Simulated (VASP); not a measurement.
# TlGaSe2 (I4/mcm) in VASP: single point with r2SCAN

Aim: the single point of TlGaSe2 with r2SCAN.

Everything below comes from runs of VASP 6.6.1. Logs are shortened: lines on timing, memory, paths and dates and some standing lists are left out, and cuts for length are marked.

### 1 The cell of the first run

Symmetry: I4/mcm, No. 140, tetragonal system. The conventional cell has a = 8.133 Å, b = 8.133 Å, c = 6.456 Å, α = 90.00°, β = 90.00°, γ = 90.00°. Within 4.2 Å of Tl (site symmetry 422) lie 2 Tl at 3.23 Å and 8 Se at 3.46 Å and 4 Ga at 4.07 Å. Ga (site symmetry -42m) has 4 Se at 2.44 Å and 2 Ga at 3.23 Å within 3.3 Å. Se (site symmetry m2m) has 2 Ga at 2.44 Å within 3.2 Å.

### 2 Single point, r2SCAN

Input file POSCAR:

```
TlGaSe2
1.0
   -4.0666092000      4.0666092000      3.2280350000
    4.0666092000     -4.0666092000      3.2280350000
    4.0666092000      4.0666092000     -3.2280350000
Tl Ga Se
2 2 4
Direct
    0.2500000000      0.2500000000      0.0000000000
    0.7500000000      0.7500000000      0.0000000000
    0.7500000000      0.2500000000      0.5000000000
    0.2500000000      0.7500000000      0.5000000000
    0.6589491925      0.1589491925      0.8178983850
    0.1589491925      0.3410508075      0.5000000000
    0.3410508075      0.8410508075      0.1821016150
    0.8410508075      0.6589491925      0.5000000000
```

Input file INCAR.step1:

```
PREC = Accurate
ENCUT = 520
ISMEAR = -1
SIGMA = 0.02
LREAL = False
LASPH = True
NELM = 60
NBANDS = 48
GGA = PE
ALGO = Normal
EDIFF = 1E-4
LWAVE = True
LCHARG = False
```

Input file INCAR.step2:

```
PREC = Accurate
ENCUT = 520
EDIFF = 1E-7
ISMEAR = -1
SIGMA = 0.02
LREAL = False
LASPH = True
NELM = 60
ALGO = Normal
ISIF = 2
LWAVE = False
LCHARG = False
METAGGA = R2SCAN
LMIXTAU = True
NBANDS = 48
ISTART = 1
```

Input file KPOINTS:

```
Automatic mesh
0
Gamma
  6 6 6
```

Potentials or basis: VASP PAW PBE potentials, release 64 (Tl_d, Ga_d, Se).

Launch:

```bash
> cat potpaw_PBE.64/Tl_d/POTCAR potpaw_PBE.64/Ga_d/POTCAR potpaw_PBE.64/Se/POTCAR > POTCAR
> cp INCAR.step1 INCAR
> mpirun -np 1 vasp_std > vasp.out
> cp INCAR.step2 INCAR
> mpirun -np 1 vasp_std > vasp.out
```

OUTCAR:

```text
PREC = Accurate
   ENCUT = 520
   EDIFF = 1E-7
   ISMEAR = -1
   LREAL = False
   LASPH = True
   NELM = 60
   ISIF = 2
   METAGGA = R2SCAN
   ISTART = 1

 ion  position               nearest neighbor table
   1  0.250  0.250  0.000-   2 3.23   2 3.23   6 3.46   6 3.46   8 3.46   8 3.46   5 3.46   7 3.46
                             5 3.46   7 3.46
   2  0.750  0.750  0.000-   1 3.23   1 3.23   8 3.46   8 3.46   6 3.46   6 3.46   7 3.46   5 3.46
                             7 3.46   5 3.46
   3  0.750  0.250  0.500-   5 2.44   7 2.44   6 2.44   8 2.44
   4  0.250  0.750  0.500-   7 2.44   5 2.44   6 2.44   8 2.44
   5  0.659  0.159  0.818-   3 2.44   4 2.44   1 3.46   2 3.46   1 3.46   2 3.46
   6  0.159  0.341  0.500-   3 2.44   4 2.44   2 3.46   1 3.46   1 3.46   2 3.46
   7  0.341  0.841  0.182-   4 2.44   3 2.44   1 3.46   2 3.46   1 3.46   2 3.46
   8  0.841  0.659  0.500-   3 2.44   4 2.44   1 3.46   2 3.46   2 3.46   1 3.46

  LATTYP: Found a body centered tetragonal cell.
 ALAT       =     8.1332184000
 C/A-ratio  =     0.7937903155

  Lattice vectors:

 A1 = (  -4.0666092000,   4.0666092000,   3.2280350000)
 A2 = (   4.0666092000,  -4.0666092000,   3.2280350000)
 A3 = (   4.0666092000,   4.0666092000,  -3.2280350000)

Analysis of symmetry for initial positions (statically):
=====================================================================
 Subroutine PRICEL returns:
 Original cell was already a primitive cell.

 Routine SETGRP: Setting up the symmetry group for a
 body centered tetragonal supercell.

 Subroutine GETGRP returns: Found 16 space group operations
 (whereof  8 operations were pure point group operations)
 out of a pool of 16 trial point group operations.

The static configuration has the point symmetry C_4h.
 The point group associated with its full space group is D_4h.

Analysis of symmetry for dynamics (positions and initial velocities):
=====================================================================
 Subroutine PRICEL returns:
 Original cell was already a primitive cell.

 Routine SETGRP: Setting up the symmetry group for a
 body centered tetragonal supercell.

 Subroutine GETGRP returns: Found 16 space group operations
 (whereof  8 operations were pure point group operations)
 out of a pool of 16 trial point group operations.

The dynamic configuration has the point symmetry C_4h.
 The point group associated with its full space group is D_4h.

 Subroutine INISYM returns: Found 16 space group operations
 (whereof  8 operations are pure point group operations),
 and found     1 'primitive' translations

----------------------------------------------------------------------------------------

                                     Primitive cell

  volume of cell :     213.5321

  direct lattice vectors                    reciprocal lattice vectors
    -4.066609200  4.066609200  3.228035000     0.000000000  0.122952557  0.154892992
     4.066609200 -4.066609200  3.228035000     0.122952557  0.000000000  0.154892992
     4.066609200  4.066609200 -3.228035000     0.122952557  0.122952557  0.000000000

  length of vectors
     6.595061086  6.595061086  6.595061086     0.197760386  0.197760386  0.173881174

  position of ions in fractional coordinates (direct lattice)
     0.250000000  0.250000000  0.000000000
     0.750000000  0.750000000  0.000000000
     0.750000000  0.250000000  0.500000000
     0.250000000  0.750000000  0.500000000
     0.658949193  0.158949193  0.817898385
     0.158949193  0.341050807  0.500000000
     0.341050807  0.841050807  0.182101615
     0.841050807  0.658949193  0.500000000

  ion indices of the primitive-cell ions
   primitive index   ion index
                 1           1
                 2           2
                 3           3
                 4           4
                 5           5
                 6           6
                 7           7
                 8           8

----------------------------------------------------------------------------------------

 KPOINTS: Automatic mesh

Automatic generation of k-mesh.
 Grid dimensions read from file:
 generate k-points for:    6    6    6

 Generating k-lattice:

  Cartesian coordinates                     Fractional coordinates (reciprocal lattice)
     0.000000000  0.020492093  0.025815499     0.166666667 -0.000000000  0.000000000
     0.020492093  0.000000000  0.025815499    -0.000000000  0.166666667  0.000000000
     0.020492093  0.020492093  0.000000000     0.000000000  0.000000000  0.166666667

  Length of vectors
     0.032960064  0.032960064  0.028980196

  Shift w.r.t. Gamma in fractional coordinates (k-lattice)
     0.000000000  0.000000000  0.000000000

 Subroutine IBZKPT returns following result:
 ===========================================

 Found     30 irreducible k-points:

 Following reciprocal coordinates:
            Coordinates               Weight
  0.000000  0.000000  0.000000      1.000000
  0.166667  0.000000 -0.000000      8.000000
  0.333333  0.000000 -0.000000      8.000000
  0.500000  0.000000  0.000000      4.000000
  0.166667  0.166667 -0.000000      8.000000
  0.333333  0.166667 -0.000000     16.000000
[... 16 lines left out ...]
 -0.333333 -0.333333  0.166667      8.000000
 -0.166667 -0.333333  0.166667      8.000000
 [... further k-points ...]
   k-points           NKPTS =     30   k-points in BZ     NKDIM =     30   number of bands    NBANDS=     48
   number of dos      NEDOS =    301   number of ions     NIONS =      8
   total plane-waves  NPLWV = 125000
   dimension x,y,z NGX =    50 NGY =   50 NGZ =   50
   dimension x,y,z NGXF=   100 NGYF=  100 NGZF=  100
   ions per type =               2   2   4
   NGX,Y,Z   is equivalent  to a cutoff of  12.60, 12.60, 12.60 a.u.
   NGXF,Y,Z  is equivalent  to a cutoff of  25.21, 25.21, 25.21 a.u.
 SYSTEM =  unknown system
   PREC   = accura    normal or accurate (medium, high low for compatibility)
   ISTART =      1    job   : 0-new  1-cont  2-samecut
   ICHARG =      0    charge: 1-file 2-atom 10-const
   ISPIN  =      1    spin polarized calculation?
   LNONCOLLINEAR =      F non collinear calculations
   LSORBIT =      F    spin-orbit coupling
   LASPH  =      T    aspherical Exc in radial PAW
   ENCUT  =  520.0 eV  38.22 Ry    6.18 a.u.  12.26 12.26 12.26*2*pi/ulx,y,z
   NELM   =     60;   NELMIN=  2; NELMDL=  0     # of ELM steps
   EDIFF  = 0.1E-06   stopping-criterion for ELM
   LREAL  =      F    real-space projection
   EDIFFG = 0.1E-05   stopping-criterion for IOM
   NSW    =      0    number of steps for IOM
   IBRION =     -1    ionic relax: 0-MD 1-quasi-New 2-CG
   NFREE  =      0    steps in history (QN), initial steepest desc. (CG)
   ISIF   =      2    stress and relaxation
   ISYM   =      2    0-nonsym 1-usesym 2-fastsym
   POTIM  = 0.5000    time-step for ionic-motion
   TEBEG  =    0.0;   TEEND  =   0.0 temperature during run
   PSTRESS=    0.0 pullay stress
   NELECT =      76.0000    total number of electrons
   NUPDOWN=      -1.0000    fix difference up-down
   EMIN   =  10.00;   EMAX   =-10.00  energy-range for DOS
   EFERMI =   0.00;   METHOD = LEGACY
   ISMEAR =    -1;   SIGMA  =   0.02  broadening in eV -4-tet -1-fermi 0-gaus
   EFERMI_NEDOS =   21; number of points for ismear=-14 and -15
   IALGO  =     38    algorithm
   IMIX   =      4    mixing-type and parameters
     AMIX     =   0.40;   BMIX     =  1.00
     AMIX_MAG =   1.60;   BMIX_MAG =  1.00
  volume/ion in A,a.u.               =      26.69       180.12
  Fermi-wavevector in a.u.,A,eV,Ry     =   1.160179  2.192420 18.313650  1.346015
  Thomas-Fermi vector in A             =   2.296764
   LORBIT       =      0    0 simple, 1 ext, 2 COOP (PROOUT), +10 PAW based schemes
   METAGGA = R2SCAN    functional components
   LHFCALC =     F    Hartree Fock is set to
   AEXX    =    0.0000 exact exchange contribution
   IVDW    =     0    specifies the selected vdW correction
   LEPSILON=     F    determine dielectric tensor
   LRPA    =     F    only Hartree local field effects (RPA)
 non-spin polarized calculation
  energy-cutoff  :      520.00
  volume of cell :      213.53
 maximum number of plane-waves:      5772
 NGX is ok and might be reduce to    50
   NGX = 25   NGY = 25   NGZ = 25

 number of electron      76.0000000 magnetization

 Free energy of the ion-electron system (eV)
  ---------------------------------------------------
  ext. energy  EPLUGINS =         0.00000000
  ---------------------------------------------------
  free energy    TOTEN  =      -191.92559025 eV

  energy without entropy =     -191.92559025  energy(sigma->0) =     -191.92559025

 E-fermi :   3.4763     XC(G=0):  -9.8647

 val. band max:        3.0486583796   @ k =   0.5000   0.5000   0.5000
 cond. band min:       3.8974129895   @ k =   0.5000   0.5000   0.5000
 fundamental gap:      0.8487546099
 Fermi energy:         3.4762551157

 k-point     1 :       0.0000    0.0000    0.0000
  band No.  band energies     occupation
      1     -12.1497      2.00000
      2     -12.1497      2.00000
      3     -12.0510      2.00000
      4     -12.0260      2.00000
      5     -11.9284      2.00000
      6     -11.9160      2.00000
[... 40 lines left out ...]
     47       9.3371      0.00000
     48       9.8461      0.00000

 k-point     2 :       0.1667    0.0000   -0.0000
  band No.  band energies     occupation
      1     -12.1453      2.00000
      2     -12.1451      2.00000
      3     -12.0454      2.00000
      4     -12.0178      2.00000
      5     -11.9304      2.00000
      6     -11.9222      2.00000
[... 40 lines left out ...]
     47       9.4279      0.00000
     48       9.8904      0.00000

 k-point     3 :       0.3333    0.0000   -0.0000
  band No.  band energies     occupation
      1     -12.1355      2.00000
      2     -12.1351      2.00000
      3     -12.0309      2.00000
      4     -12.0069      2.00000
      5     -11.9355      2.00000
      6     -11.9355      2.00000
[... 1060 lines left out ...]
     47       8.6220      0.00000
     48       9.1610      0.00000

 k-point    24 :      -0.1667   -0.3333    0.1667
  band No.  band energies     occupation
      1     -12.1295      2.00000
      2     -12.1295      2.00000
      3     -12.0153      2.00000
      4     -12.0130      2.00000
      5     -11.9427      2.00000
      6     -11.9427      2.00000
[... 40 lines left out ...]
     47       8.8090      0.00000
     48       9.1790      0.00000

 [... further k-points ...]

------------------------ aborting loop because EDIFF is reached ----------------------------------------

  FORCE on cell =-STRESS in cart. coord.  units (eV):
  Direction    XX          YY          ZZ          XY          YZ          ZX
  --------------------------------------------------------------------------------------
  -------------------------------------------------------------------------------------
  Total        0.0649921      0.0649921      0.1090277      0.0000000      0.0000000      0.0000000
  in kB        0.4876497      0.4876497      0.8180588      0.0000000      0.0000000      0.0000000
  external PRESSURE =       0.5977861 kB  Pullay stress =       0.0000000 kB

 VOLUME and BASIS-vectors are now :
 -----------------------------------------------------------------------------
  energy-cutoff  :      520.00
  volume of cell :      213.53
      direct lattice vectors                 reciprocal lattice vectors
    -4.066609200  4.066609200  3.228035000     0.000000000  0.122952557  0.154892992
     4.066609200 -4.066609200  3.228035000     0.122952557  0.000000000  0.154892992
     4.066609200  4.066609200 -3.228035000     0.122952557  0.122952557  0.000000000

 POSITION                                       TOTAL-FORCE (eV/Angst)
 -----------------------------------------------------------------------------------
      0.00000      0.00000      1.61402         0.000000     -0.000000     -0.000000
      0.00000      0.00000      4.84205        -0.000000      0.000000     -0.000000
      0.00000      4.06661      1.61402         0.000000      0.000000     -0.000000
      4.06661      0.00000      1.61402        -0.000000     -0.000000     -0.000000
      1.29277      5.35938      0.00000         0.013432      0.013432     -0.000000
      2.77384      1.29277      0.00000        -0.013432      0.013432     -0.000000
      2.77384     -1.29277      3.22803        -0.013432     -0.013432      0.000000
      1.29277      2.77384      3.22804         0.013432     -0.013432     -0.000000
 -----------------------------------------------------------------------------------
    total drift:                               -0.000000      0.000000     -0.000000

  FREE ENERGIE OF THE ION-ELECTRON SYSTEM (eV)
  ---------------------------------------------------
  free  energy   TOTEN  =      -191.9255902537 eV

  energy  without entropy=     -191.9255902537  energy(sigma->0) =     -191.92559025
```

It took 24 min on 1 thread of Intel Xeon 8259CL, shared host; peak memory 0.56 GiB.

What came out:

| Property | Result |
| --- | --- |
| Free energy | -191.9256 eV |
| Pressure | 0.1 GPa |
| Largest force | 0.019 eV/Å |
| Band gap on the k mesh | 0.85 eV |

Forces on the atoms (eV/Å):
```
Tl   0.000  0.000  0.000
Tl   0.000  0.000  0.000
Ga   0.000  0.000  0.000
Ga   0.000  0.000  0.000
Se   0.013  0.013  0.000
Se  -0.013  0.013  0.000
Se  -0.013 -0.013  0.000
Se   0.013 -0.013  0.000
```

Caveat: the PAW data sets were made with another functional, which shifts forces and pressure a little; spin-orbit coupling is left out, which moves the levels of the heavy elements. r2SCAN opens gaps a little over a GGA but as a rule still falls short of measured ones.
